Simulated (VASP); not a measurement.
# TaRu (Cmmm) in VASP: notebook, part 2 of 2

VASP 6.6.1.

### 3 Single point, PBEsol (strain +0.080 along x and y, +0.000 along z)

Input file INCAR:

```
SYSTEM = TaRu
ALGO = Fast
EDIFF = 1E-7
ENCUT = 520
GGA = PS
ISIF = 2
ISMEAR = 0
LASPH = .True.
LCHARG = .True.
LELF = .True.
LREAL = .False.
LVHAR = .True.
LWAVE = .False.
NBANDS = 20
NELM = 100
PREC = Accurate
SIGMA = 0.15
```

Input file KPOINTS:

```
k-points
0
Gamma
  18 18 12
  0 0 0
```

Input file POSCAR:

```
TaRu
1.0
    1.7864517600     -2.5289420400      0.0000000000
    1.7864517600      2.5289420400      0.0000000000
    0.0000000000      0.0000000000      4.1624230000
Ta Ru
1 1
Direct
    0.5000000000      0.5000000000      0.5000000000
    0.0000000000      0.0000000000      0.0000000000
```

Potentials or basis: VASP PAW PBE potentials, release 64 (Ta_pv, Ru_pv).

Command:

```console
$ cat potpaw_PBE.64/Ta_pv/POTCAR potpaw_PBE.64/Ru_pv/POTCAR > POTCAR
$ mpirun -np 1 vasp_std > vasp.out
```

OUTCAR:

```text
SYSTEM = TaRu
   EDIFF = 1E-7
   ENCUT = 520
   GGA = PS
   ISIF = 2
   ISMEAR = 0
   LASPH = .True.
   LREAL = .False.
   NELM = 100
   PREC = Accurate

 ion  position               nearest neighbor table
   1  0.500  0.500  0.500-   2 2.74   2 2.74   2 2.74   2 2.74   2 3.28   2 3.28   2 3.28   2 3.28

   2  0.000  0.000  0.000-   1 2.74   1 2.74   1 2.74   1 2.74   1 3.28   1 3.28   1 3.28   1 3.28

  LATTYP: Found a base centered orthorhombic cell.
 ALAT       =     3.5729035200
 B/A-ratio  =     1.4156229105
 C/A-ratio  =     1.1649973129

  Lattice vectors:

 A1 = (   1.7864517600,  -2.5289420400,   0.0000000000)
 A2 = (   1.7864517600,   2.5289420400,   0.0000000000)
 A3 = (   0.0000000000,   0.0000000000,   4.1624230000)

Analysis of symmetry for initial positions (statically):
=====================================================================
 Subroutine PRICEL returns:
 Original cell was already a primitive cell.

 Routine SETGRP: Setting up the symmetry group for a
 base centered orthorhombic supercell.

 Subroutine GETGRP returns: Found  8 space group operations
 (whereof  8 operations were pure point group operations)
 out of a pool of  8 trial point group operations.

The static configuration has the point symmetry D_2h.

Analysis of symmetry for dynamics (positions and initial velocities):
=====================================================================
 Subroutine PRICEL returns:
 Original cell was already a primitive cell.

 Routine SETGRP: Setting up the symmetry group for a
 base centered orthorhombic supercell.

 Subroutine GETGRP returns: Found  8 space group operations
 (whereof  8 operations were pure point group operations)
 out of a pool of  8 trial point group operations.

The dynamic configuration has the point symmetry D_2h.

 Subroutine INISYM returns: Found  8 space group operations
 (whereof  8 operations are pure point group operations),
 and found     1 'primitive' translations

----------------------------------------------------------------------------------------

                                     Primitive cell

  volume of cell :      37.6103

  direct lattice vectors                    reciprocal lattice vectors
     1.786451760 -2.528942040  0.000000000     0.279884412 -0.197711135  0.000000000
     1.786451760  2.528942040  0.000000000     0.279884412  0.197711135  0.000000000
     0.000000000  0.000000000  4.162423000     0.000000000  0.000000000  0.240244684

  length of vectors
     3.096281275  3.096281275  4.162423000     0.342673280  0.342673280  0.240244684

  position of ions in fractional coordinates (direct lattice)
     0.500000000  0.500000000  0.500000000
     0.000000000  0.000000000  0.000000000

  ion indices of the primitive-cell ions
   primitive index   ion index
                 1           1
                 2           2

----------------------------------------------------------------------------------------

 KPOINTS: k-points

Automatic generation of k-mesh.
 Grid dimensions read from file:
 generate k-points for:   18   18   12

 Generating k-lattice:

  Cartesian coordinates                     Fractional coordinates (reciprocal lattice)
     0.015549134 -0.010983952  0.000000000     0.055555556  0.000000000  0.000000000
     0.015549134  0.010983952  0.000000000     0.000000000  0.055555556  0.000000000
     0.000000000  0.000000000  0.020020390     0.000000000  0.000000000  0.083333333

  Length of vectors
     0.019037404  0.019037404  0.020020390

  Shift w.r.t. Gamma in fractional coordinates (k-lattice)
     0.000000000  0.000000000  0.000000000

 Subroutine IBZKPT returns following result:
 ===========================================

 Found    637 irreducible k-points:

 Following reciprocal coordinates:
            Coordinates               Weight
  0.000000  0.000000  0.000000      1.000000
  0.055556 -0.000000  0.000000      4.000000
  0.111111 -0.000000  0.000000      4.000000
  0.166667 -0.000000  0.000000      4.000000
  0.222222 -0.000000  0.000000      4.000000
  0.277778  0.000000  0.000000      4.000000
[... 16 lines left out ...]
 -0.277778  0.055556  0.000000      4.000000
 -0.222222  0.055556  0.000000      4.000000
 [... further k-points ...]
   k-points           NKPTS =    637   k-points in BZ     NKDIM =    637   number of bands    NBANDS=     20
   number of dos      NEDOS =    301   number of ions     NIONS =      2
   total plane-waves  NPLWV =  18432
   dimension x,y,z NGX =    24 NGY =   24 NGZ =   32
   dimension x,y,z NGXF=    48 NGYF=   48 NGZF=   64
   ions per type =               1   1
   NGX,Y,Z   is equivalent  to a cutoff of  12.89, 12.89, 12.78 a.u.
   NGXF,Y,Z  is equivalent  to a cutoff of  25.77, 25.77, 25.56 a.u.
 SYSTEM =  TaRu
   PREC   = accura    normal or accurate (medium, high low for compatibility)
   ISTART =      0    job   : 0-new  1-cont  2-samecut
   ICHARG =      2    charge: 1-file 2-atom 10-const
   ISPIN  =      1    spin polarized calculation?
   LNONCOLLINEAR =      F non collinear calculations
   LSORBIT =      F    spin-orbit coupling
   LASPH  =      T    aspherical Exc in radial PAW
   ENCUT  =  520.0 eV  38.22 Ry    6.18 a.u.   5.76  5.76  7.74*2*pi/ulx,y,z
   NELM   =    100;   NELMIN=  2; NELMDL= -5     # of ELM steps
   EDIFF  = 0.1E-06   stopping-criterion for ELM
   LREAL  =      F    real-space projection
   EDIFFG = 0.1E-05   stopping-criterion for IOM
   NSW    =      0    number of steps for IOM
   IBRION =     -1    ionic relax: 0-MD 1-quasi-New 2-CG
   NFREE  =      0    steps in history (QN), initial steepest desc. (CG)
   ISIF   =      2    stress and relaxation
   ISYM   =      2    0-nonsym 1-usesym 2-fastsym
   POTIM  = 0.5000    time-step for ionic-motion
   TEBEG  =    0.0;   TEEND  =   0.0 temperature during run
   PSTRESS=    0.0 pullay stress
   NELECT =      25.0000    total number of electrons
   NUPDOWN=      -1.0000    fix difference up-down
   EMIN   =  10.00;   EMAX   =-10.00  energy-range for DOS
   EFERMI =   0.00;   METHOD = LEGACY
   ISMEAR =     0;   SIGMA  =   0.15  broadening in eV -4-tet -1-fermi 0-gaus
   EFERMI_NEDOS =   21; number of points for ismear=-14 and -15
   IALGO  =     68    algorithm
   IMIX   =      4    mixing-type and parameters
     AMIX     =   0.40;   BMIX     =  1.00
     AMIX_MAG =   1.60;   BMIX_MAG =  1.00
  volume/ion in A,a.u.               =      18.81       126.90
  Fermi-wavevector in a.u.,A,eV,Ry     =   1.428738  2.699924 27.773482  2.041293
  Thomas-Fermi vector in A             =   2.548768
   LORBIT       =      0    0 simple, 1 ext, 2 COOP (PROOUT), +10 PAW based schemes
   GGA     = PS    functional components
   LHFCALC =     F    Hartree Fock is set to
   AEXX    =    0.0000 exact exchange contribution
   IVDW    =     0    specifies the selected vdW correction
   LEPSILON=     F    determine dielectric tensor
   LRPA    =     F    only Hartree local field effects (RPA)
 non-spin polarized calculation
 RMM-DIIS sequential band-by-band and
 Gauss-broadening in eV      SIGMA  =   0.15
  energy-cutoff  :      520.00
  volume of cell :       37.61
 maximum number of plane-waves:      1030
   NGX = 11   NGY = 11   NGZ = 15

 number of electron      25.0000001 magnetization

 Free energy of the ion-electron system (eV)
  ---------------------------------------------------
  ext. energy  EPLUGINS =         0.00000000
  ---------------------------------------------------
  free energy    TOTEN  =       -22.19026223 eV

  energy without entropy =      -22.16337018  energy(sigma->0) =      -22.17681621

 E-fermi :   6.8043     XC(G=0): -12.4276

 val. band max:        6.8038658021   @ k =   0.3889   0.3889   0.2500
 cond. band min:       6.8066244426   @ k =   0.5000   0.2222   0.3333
 fundamental gap:      0.0027586405
 Fermi energy:         6.8042641122

 k-point     1 :       0.0000    0.0000    0.0000
  band No.  band energies     occupation
      1     -35.6962      2.00000
      2     -35.5308      2.00000
      3     -35.5011      2.00000
      4     -28.0253      2.00000
      5     -27.8322      2.00000
      6     -27.7980      2.00000
[... 12 lines left out ...]
     19      16.9052      0.00000
     20      18.2572      0.00000

 k-point     2 :       0.0556   -0.0000    0.0000
  band No.  band energies     occupation
      1     -35.6954      2.00000
      2     -35.5326      2.00000
      3     -35.5034      2.00000
      4     -28.0251      2.00000
      5     -27.8391      2.00000
      6     -27.8039      2.00000
[... 498 lines left out ...]
 k-point    24 :      -0.2222    0.0556    0.0000
  band No.  band energies     occupation
      1     -35.6865      2.00000
      2     -35.5699      2.00000
      3     -35.5177      2.00000
      4     -28.0176      2.00000
      5     -27.9724      2.00000
      6     -27.8260      2.00000
[... 12 lines left out ...]
     19      15.6720      0.00000
     20      18.2102      0.00000

 [... further k-points ...]
[... 5 lines left out ...]
  --------------------------------------------------------------------------------------
  -------------------------------------------------------------------------------------
  Total       -6.9005004     -7.9120991     -7.3581934      0.0000000      0.0000000      0.0000000
  in kB     -293.9576648   -337.0512344   -313.4551462      0.0000000      0.0000000      0.0000000
  external PRESSURE =    -314.8213484 kB  Pullay stress =       0.0000000 kB

 VOLUME and BASIS-vectors are now :
 -----------------------------------------------------------------------------
  energy-cutoff  :      520.00
  volume of cell :       37.61
      direct lattice vectors                 reciprocal lattice vectors
     1.786451760 -2.528942040  0.000000000     0.279884412 -0.197711135  0.000000000
     1.786451760  2.528942040  0.000000000     0.279884412  0.197711135  0.000000000
     0.000000000  0.000000000  4.162423000     0.000000000  0.000000000  0.240244684

 POSITION                                       TOTAL-FORCE (eV/Angst)
 -----------------------------------------------------------------------------------
      1.78645      0.00000      2.08121         0.000000      0.000000      0.000000
      0.00000      0.00000      0.00000         0.000000     -0.000000      0.000000
 -----------------------------------------------------------------------------------
    total drift:                                0.000000     -0.000000      0.000000

  FREE ENERGIE OF THE ION-ELECTRON SYSTEM (eV)
  ---------------------------------------------------
  free  energy   TOTEN  =       -22.1902622296 eV

  energy  without entropy=      -22.1633701847  energy(sigma->0) =      -22.17681621
```

OSZICAR:

```text
N       E                     dE             d eps       ncg     rms          rms(c)
DAV:   1     0.223586415615E+03    0.22359E+03   -0.14128E+04 25488   0.125E+03
DAV:   2    -0.180198848753E+02   -0.24161E+03   -0.23638E+03 28124   0.385E+02
DAV:   3    -0.235910536007E+02   -0.55712E+01   -0.54998E+01 29960   0.595E+01
DAV:   4    -0.236428054809E+02   -0.51752E-01   -0.51703E-01 29472   0.571E+00
DAV:   5    -0.236440329619E+02   -0.12275E-02   -0.12273E-02 32800   0.733E-01    0.137E+01
RMM:   6    -0.224016216596E+02    0.12424E+01   -0.17776E+00 26363   0.101E+01    0.524E+00
RMM:   7    -0.223414305976E+02    0.60191E-01   -0.86644E-01 27769   0.525E+00    0.290E+00
RMM:   8    -0.221953508033E+02    0.14608E+00   -0.15019E-01 27638   0.261E+00    0.661E-01
RMM:   9    -0.221906448041E+02    0.47060E-02   -0.14346E-02 30248   0.905E-01    0.294E-01
RMM:  10    -0.221902198757E+02    0.42493E-03   -0.27097E-03 31621   0.332E-01    0.901E-02
RMM:  11    -0.221902535455E+02   -0.33670E-04   -0.42668E-04 34840   0.128E-01    0.455E-02
RMM:  12    -0.221902628280E+02   -0.92826E-05   -0.10275E-04 37022   0.586E-02    0.216E-02
RMM:  13    -0.221902612814E+02    0.15466E-05   -0.16580E-05 35024   0.294E-02    0.398E-03
RMM:  14    -0.221902621460E+02   -0.86456E-06   -0.56024E-06 37705   0.151E-02    0.566E-03
RMM:  15    -0.221902622296E+02   -0.83611E-07   -0.81445E-07 32363   0.652E-03
   1 F= -.22190262E+02 E0= -.22176816E+02  d E =-.268920E-01
```

Run time: 2.3 min. Hardware: 1 thread of Intel Xeon 6975P-C (Granite Rapids), shared host; peak memory 0.54 GiB.

What came out:

```yaml
Free_energy: -22.1903 eV
Pressure: -31.5 GPa
```

Levels at points of the mesh, in eV from the Fermi level:
| k point | band 10 | band 11 | band 12 | band 13 | band 14 | band 15 | band 16 | band 17 |
| --- | --- | --- | --- | --- | --- | --- | --- | --- |
| (0.00, 0.00, 0.00) | -2.62 | -1.49 | -0.43 | 0.12 | 1.18 | 2.81 | 2.83 | 3.10 |
| (0.50, 0.00, 0.00) | -2.37 | -1.25 | -1.21 | -0.75 | -0.22 | 2.18 | 2.33 | 2.76 |
| (0.50, 0.50, 0.00) | -3.64 | -0.03 | 0.55 | 1.68 | 2.73 | 3.32 | 4.78 | 4.80 |
| (0.00, 0.00, 0.50) | -1.32 | -1.03 | -1.01 | -0.69 | -0.62 | 0.62 | 1.61 | 1.91 |
| (0.50, 0.00, 0.50) | -2.56 | -0.48 | 0.68 | 0.68 | 0.76 | 1.62 | 2.75 | 3.24 |
| (0.50, 0.50, 0.50) | -2.42 | -1.81 | -0.85 | -0.05 | 0.63 | 1.67 | 4.66 | 5.67 |

Caveat: the cell differs from its parent crystal (strain +0.080 along x and y, +0.000 along z); the PAW data sets were made with another functional, which shifts forces and pressure a little; spin-orbit coupling is left out, which moves the levels of the heavy elements.

### 4 Single point, PBEsol (strain +0.080 along x and y, +0.080 along z)

Input file INCAR:

```
SYSTEM = TaRu
PREC = Accurate ; ENCUT = 520
EDIFF = 1E-6 ; ISMEAR = 0
SIGMA = 0.15 ; LREAL = .False.
LASPH = .True. ; NELM = 100
ALGO = Fast ; ISIF = 2
LWAVE = .False. ; LCHARG = .True.
GGA = PS ; LELF = .True.
LVHAR = .True. ; NBANDS = 20
```

Input file KPOINTS:

```
Automatic mesh
0
Gamma
  18 18 12
  0 0 0
```

POSCAR, as its differences from that of step 3:

```diff
@@ -4,3 +4,3 @@
     1.7864517600      2.5289420400      0.0000000000
-    0.0000000000      0.0000000000      4.1624230000
+    0.0000000000      0.0000000000      4.4954168400
 Ta Ru
```

Command:

```console
$ cat potpaw_PBE.64/Ta_pv/POTCAR potpaw_PBE.64/Ru_pv/POTCAR > POTCAR
$ mpirun -np 1 vasp_std > vasp.out
```

It took 2.3 min on 1 thread of Intel Xeon 6975P-C (Granite Rapids), shared host; peak memory 0.58 GiB.

The run converged. Its results:

| Property | Result |
| --- | --- |
| Free energy | -21.4833 eV |
| Pressure | -39.0 GPa |

Stress tensor (GPa, compression positive):
```
-38.53   0.00   0.00
  0.00 -35.63   0.00
  0.00   0.00 -42.84
```

Levels at points of the mesh, in eV from the Fermi level:
| k point | band 8 | band 9 | band 10 | band 11 | band 12 | band 13 | band 14 | band 15 | band 16 | band 17 |
| --- | --- | --- | --- | --- | --- | --- | --- | --- | --- | --- |
| (0.00, 0.00, 0.00) | -3.99 | -2.57 | -1.94 | -1.14 | -0.25 | -0.16 | 0.68 | 1.82 | 2.69 | 2.84 |
| (0.50, 0.00, 0.00) | -3.11 | -2.30 | -2.12 | -1.32 | -1.04 | -0.55 | -0.02 | 2.24 | 2.37 | 2.93 |
| (0.50, 0.50, 0.00) | -3.80 | -3.62 | -2.97 | 0.29 | 0.73 | 1.36 | 2.23 | 2.88 | 3.82 | 4.79 |
| (0.00, 0.00, 0.50) | -4.28 | -2.09 | -1.49 | -0.87 | -0.79 | -0.50 | -0.34 | 0.17 | 1.83 | 2.05 |
| (0.50, 0.00, 0.50) | -3.90 | -2.45 | -2.20 | -0.21 | 0.36 | 0.62 | 0.77 | 1.63 | 2.76 | 2.96 |
| (0.50, 0.50, 0.50) | -2.73 | -2.70 | -2.07 | -1.55 | -0.83 | 0.22 | 0.77 | 1.35 | 4.72 | 5.02 |

Caveat: the cell differs from its parent crystal (strain +0.080 along x and y, +0.080 along z); the PAW data sets were made with another functional, which shifts forces and pressure a little; spin-orbit coupling is left out, which moves the levels of the heavy elements.

### 5 The runs side by side

```csv
cell,further INCAR settings,gap on the mesh (eV),pressure (GPa)
"a = 2.867, b = 2.867, c = 4.495 Å, angles 90.0, 90.0, 109.5°, 2 atoms",ALGO = Fast; EDIFF = 1e-06; NBANDS = 20,none,-24.3
"a = 3.096, b = 3.096, c = 4.162 Å, angles 90.0, 90.0, 109.5°, 2 atoms",ALGO = Fast; EDIFF = 1e-07; NBANDS = 20,none,-31.5
"a = 3.096, b = 3.096, c = 4.495 Å, angles 90.0, 90.0, 109.5°, 2 atoms",ALGO = Fast; EDIFF = 1e-06; NBANDS = 20,none,-39.0
```

Alike in all rows: task single point; level PBEsol; potentials or basis VASP PAW PBE potentials, release 64 (Ta_pv, Ru_pv); no spin polarisation; k mesh 18 × 18 × 12; cutoff (eV) 520; smearing gaussian 0.15 eV.

Caveats: the PAW data sets were made with another functional, which shifts forces and pressure a little; spin-orbit coupling is left out, which moves the levels of the heavy elements.

Absolute energies hang on the potentials; compare differences alone.
